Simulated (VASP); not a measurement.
# SrMg (Pmmn) in VASP: single point with PBEsol

Aim: the single point of SrMg with PBEsol.

Program: VASP 6.6.1. These are calculated values, not measurements. Logs are shortened: lines on timing, memory, paths and dates and some standing lists are left out, and cuts for length are marked.

## (1) The cell of the first run

The structure is orthorhombic, space group Pmmn (No. 59). Conventional cell: a = 4.191 Å, b = 6.086 Å, c = 6.174 Å, α = 90.00°, β = 90.00°, γ = 90.00°. Within 4.8 Å of Sr (site symmetry mm2) lie 6 Mg at 3.68 to 3.79 Å and 6 Sr at 3.80 to 4.19 Å. Within 4.8 Å of Mg (site symmetry mm2) lie 6 Sr at 3.68 to 3.79 Å and 6 Mg at 3.84 to 4.19 Å.

## (2) Single point, PBEsol (strained)

Input file INCAR:

```
SYSTEM = SrMg
PREC = Accurate ; ENCUT = 520
EDIFF = 1E-6 ; ISMEAR = 0
SIGMA = 0.1 ; LREAL = .False.
LASPH = .True. ; NELM = 60
ALGO = Fast ; ISIF = 2
LWAVE = .False. ; LCHARG = .False.
GGA = PS ; NBANDS = 20
```

Input file KPOINTS:

```
Automatic mesh
0
Gamma
  10 8 8
  0 0 0
```

Input file POSCAR:

```
SrMg
1.0
    4.1914141020      0.0000000000      0.0000000000
    0.0000000000      6.0864122106      0.0000000000
    0.0000000000      0.0000000000      6.1744067657
Sr Mg
2 2
Direct
    0.0000000000      0.0000000000      0.9274110557
    0.5000000000      0.5000000000      0.0725889443
    0.5000000000      0.0000000000      0.4167825916
    0.0000000000      0.5000000000      0.5832174084
```

Potentials or basis: VASP PAW PBE potentials, release 64 (Sr_sv, Mg).

On the command line:

```bash
$ cat potpaw_PBE.64/Sr_sv/POTCAR potpaw_PBE.64/Mg/POTCAR > POTCAR
$ mpirun -np 1 vasp_std > vasp.out
```

OUTCAR:

```text
SYSTEM = SrMg
   PREC = Accurate
   ENCUT = 520
   EDIFF = 1E-6
   ISMEAR = 0
   LREAL = .False.
   LASPH = .True.
   NELM = 60
   ISIF = 2
   GGA = PS

 ion  position               nearest neighbor table
   1  0.000  0.000  0.927-   3 3.68   3 3.68   4 3.71   4 3.71   3 3.79   3 3.79   2 3.80   2 3.80
                             2 3.80   2 3.80
   2  0.500  0.500  0.073-   4 3.68   4 3.68   3 3.71   3 3.71   4 3.79   4 3.79   1 3.80   1 3.80
                             1 3.80   1 3.80
   3  0.500  0.000  0.417-   1 3.68   1 3.68   2 3.71   2 3.71   1 3.79   1 3.79
   4  0.000  0.500  0.583-   2 3.68   2 3.68   1 3.71   1 3.71   2 3.79   2 3.79

  LATTYP: Found a simple orthorhombic cell.
 ALAT       =     4.1914141020
 B/A-ratio  =     1.4521142656
 C/A-ratio  =     1.4731082674

  Lattice vectors:

 A1 = (   4.1914141020,   0.0000000000,   0.0000000000)
 A2 = (   0.0000000000,   6.0864122106,   0.0000000000)
 A3 = (   0.0000000000,   0.0000000000,   6.1744067657)

Analysis of symmetry for initial positions (statically):
=====================================================================
 Subroutine PRICEL returns:
 Original cell was already a primitive cell.

 Routine SETGRP: Setting up the symmetry group for a
 simple orthorhombic supercell.

 Subroutine GETGRP returns: Found  8 space group operations
 (whereof  4 operations were pure point group operations)
 out of a pool of  8 trial point group operations.

The static configuration has the point symmetry C_2v.
 The point group associated with its full space group is D_2h.

Analysis of symmetry for dynamics (positions and initial velocities):
=====================================================================
 Subroutine PRICEL returns:
 Original cell was already a primitive cell.

 Routine SETGRP: Setting up the symmetry group for a
 simple orthorhombic supercell.

 Subroutine GETGRP returns: Found  8 space group operations
 (whereof  4 operations were pure point group operations)
 out of a pool of  8 trial point group operations.

The dynamic configuration has the point symmetry C_2v.
 The point group associated with its full space group is D_2h.

 Subroutine INISYM returns: Found  8 space group operations
 (whereof  4 operations are pure point group operations),
 and found     1 'primitive' translations

----------------------------------------------------------------------------------------

                                     Primitive cell

  volume of cell :     157.5133

[... 93 lines left out ...]
   LREAL  =      F    real-space projection
   EDIFFG = 0.1E-04   stopping-criterion for IOM
   NSW    =      0    number of steps for IOM
   IBRION =     -1    ionic relax: 0-MD 1-quasi-New 2-CG
   NFREE  =      0    steps in history (QN), initial steepest desc. (CG)
   ISIF   =      2    stress and relaxation
   ISYM   =      2    0-nonsym 1-usesym 2-fastsym
   POTIM  = 0.5000    time-step for ionic-motion
   TEBEG  =    0.0;   TEEND  =   0.0 temperature during run
   PSTRESS=    0.0 pullay stress
   NELECT =      24.0000    total number of electrons
   NUPDOWN=      -1.0000    fix difference up-down
   EMIN   =  10.00;   EMAX   =-10.00  energy-range for DOS
   EFERMI =   0.00;   METHOD = LEGACY
   ISMEAR =     0;   SIGMA  =   0.10  broadening in eV -4-tet -1-fermi 0-gaus
   EFERMI_NEDOS =   21; number of points for ismear=-14 and -15
   IALGO  =     68    algorithm
   IMIX   =      4    mixing-type and parameters
     AMIX     =   0.40;   BMIX     =  1.00
     AMIX_MAG =   1.60;   BMIX_MAG =  1.00
  volume/ion in A,a.u.               =      39.38       265.74
  Fermi-wavevector in a.u.,A,eV,Ry     =   0.874392  1.652361 10.402490  0.764561
  Thomas-Fermi vector in A             =   1.993917
   LORBIT       =      0    0 simple, 1 ext, 2 COOP (PROOUT), +10 PAW based schemes
   GGA     = PS    functional components
   LHFCALC =     F    Hartree Fock is set to
   AEXX    =    0.0000 exact exchange contribution
   IVDW    =     0    specifies the selected vdW correction
   LEPSILON=     F    determine dielectric tensor
   LRPA    =     F    only Hartree local field effects (RPA)
 non-spin polarized calculation
 RMM-DIIS sequential band-by-band and
 Gauss-broadening in eV      SIGMA  =   0.10
  energy-cutoff  :      520.00
  volume of cell :      157.51
 maximum number of plane-waves:      4271
 NGX is ok and might be reduce to    32
   NGX = 15   NGY = 23   NGZ = 23

 number of electron      24.0000000 magnetization

 Free energy of the ion-electron system (eV)
  ---------------------------------------------------
  ext. energy  EPLUGINS =         0.00000000
  ---------------------------------------------------
  free energy    TOTEN  =        -6.65582690 eV

  energy without entropy =       -6.63531862  energy(sigma->0) =       -6.64557276

 E-fermi :   1.5312     XC(G=0):  -7.7747

 val. band max:        1.5163466057   @ k =   0.2000   0.1250   0.1250
 cond. band min:       1.5334015391   @ k =   0.3000   0.1250   0.5000
 fundamental gap:      0.0170549334
 Fermi energy:         1.5312365116

 k-point     1 :       0.0000    0.0000    0.0000
  band No.  band energies     occupation
      1     -34.5303      2.00000
      2     -34.4865      2.00000
      3     -16.7806      2.00000
      4     -16.5452      2.00000
      5     -16.5389      2.00000
      6     -16.5108      2.00000
[... 541 lines left out ...]
     19       4.5169      0.00000
     20       4.5169      0.00000

 [... further k-points ...]

------------------------ aborting loop because EDIFF is reached ----------------------------------------

  FORCE on cell =-STRESS in cart. coord.  units (eV):
  Direction    XX          YY          ZZ          XY          YZ          ZX
  --------------------------------------------------------------------------------------
  -------------------------------------------------------------------------------------
  Total       -0.7423398     -0.7882347     -2.1088417      0.0000000      0.0000000      0.0000000
  in kB       -7.5508553     -8.0176846    -21.4504985      0.0000000      0.0000000      0.0000000
  external PRESSURE =     -12.3396794 kB  Pullay stress =       0.0000000 kB

 VOLUME and BASIS-vectors are now :
 -----------------------------------------------------------------------------
  energy-cutoff  :      520.00
  volume of cell :      157.51
      direct lattice vectors                 reciprocal lattice vectors
     4.191414102  0.000000000  0.000000000     0.238582964  0.000000000  0.000000000
     0.000000000  6.086412211  0.000000000     0.000000000  0.164300406  0.000000000
     0.000000000  0.000000000  6.174406766     0.000000000  0.000000000  0.161958879

 POSITION                                       TOTAL-FORCE (eV/Angst)
 -----------------------------------------------------------------------------------
      0.00000      0.00000      5.72621         0.000000      0.000000     -0.265397
      2.09571      3.04321      0.44819         0.000000      0.000000      0.265397
      2.09571      0.00000      2.57339         0.000000      0.000000      0.125850
      0.00000      3.04321      3.60102         0.000000      0.000000     -0.125850
 -----------------------------------------------------------------------------------
    total drift:                                0.000000      0.000000      0.000000

  FREE ENERGIE OF THE ION-ELECTRON SYSTEM (eV)
  ---------------------------------------------------
  free  energy   TOTEN  =        -6.6558268978 eV

  energy  without entropy=       -6.6353186238  energy(sigma->0) =       -6.64557276
```

OSZICAR:

```text
N       E                     dE             d eps       ncg     rms          rms(c)
DAV:   1     0.110773248475E+03    0.11077E+03   -0.98984E+03  6000   0.969E+02
DAV:   2     0.271774741528E+01   -0.10806E+03   -0.10614E+03  7280   0.211E+02
DAV:   3    -0.649263018656E+01   -0.92104E+01   -0.91356E+01 10352   0.428E+01
DAV:   4    -0.687132779194E+01   -0.37870E+00   -0.37777E+00  8080   0.763E+00
DAV:   5    -0.688567153792E+01   -0.14344E-01   -0.14339E-01  8988   0.124E+00    0.220E+01
RMM:   6    -0.667580634159E+01    0.20987E+00   -0.21073E-01  7076   0.172E+00    0.112E+01
RMM:   7    -0.666114062493E+01    0.14666E-01   -0.19673E-01  8334   0.191E+00    0.895E-01
RMM:   8    -0.665507338504E+01    0.60672E-02   -0.26224E-02  7914   0.774E-01    0.395E-01
RMM:   9    -0.665581476379E+01   -0.74138E-03   -0.11248E-02  9731   0.340E-01    0.193E-01
RMM:  10    -0.665574147036E+01    0.73293E-04   -0.15800E-03  9612   0.143E-01    0.677E-02
RMM:  11    -0.665579165265E+01   -0.50182E-04   -0.55355E-04 10775   0.764E-02    0.267E-02
RMM:  12    -0.665580938002E+01   -0.17727E-04   -0.18808E-04 10774   0.414E-02    0.605E-03
RMM:  13    -0.665581807917E+01   -0.86991E-05   -0.87997E-05  9944   0.257E-02    0.418E-03
RMM:  14    -0.665582246890E+01   -0.43897E-05   -0.41219E-05  9367   0.179E-02    0.217E-03
RMM:  15    -0.665582479177E+01   -0.23229E-05   -0.24500E-05  8656   0.125E-02    0.114E-03
RMM:  16    -0.665582604023E+01   -0.12485E-05   -0.13181E-05  7612   0.918E-03    0.963E-04
RMM:  17    -0.665582689778E+01   -0.85755E-06   -0.82101E-06  6726   0.697E-03
   1 F= -.66558269E+01 E0= -.66455728E+01  d E =-.205083E-01
```

Run time: 7 min. Hardware: 1 thread of Intel Xeon Platinum 8375C at 2.90GHz (Ice Lake), shared host; peak memory 0.59 GiB.

What came out:

```yaml
Free_energy: -6.6558 eV
Pressure: -1.2 GPa
Largest_force: 0.265 eV/Å
Band_gap_on_the_k_mesh: zero (bands 12 and 13 overlap by 0.30 eV)
```

Forces in eV/Å, atoms in the order of the input:
```
Sr   0.000  0.000 -0.265
Sr   0.000  0.000  0.265
Mg   0.000  0.000  0.126
Mg   0.000  0.000 -0.126
```

Caveat: the cell differs from its parent crystal (strained); the PAW data sets were made with another functional, which shifts forces and pressure a little.
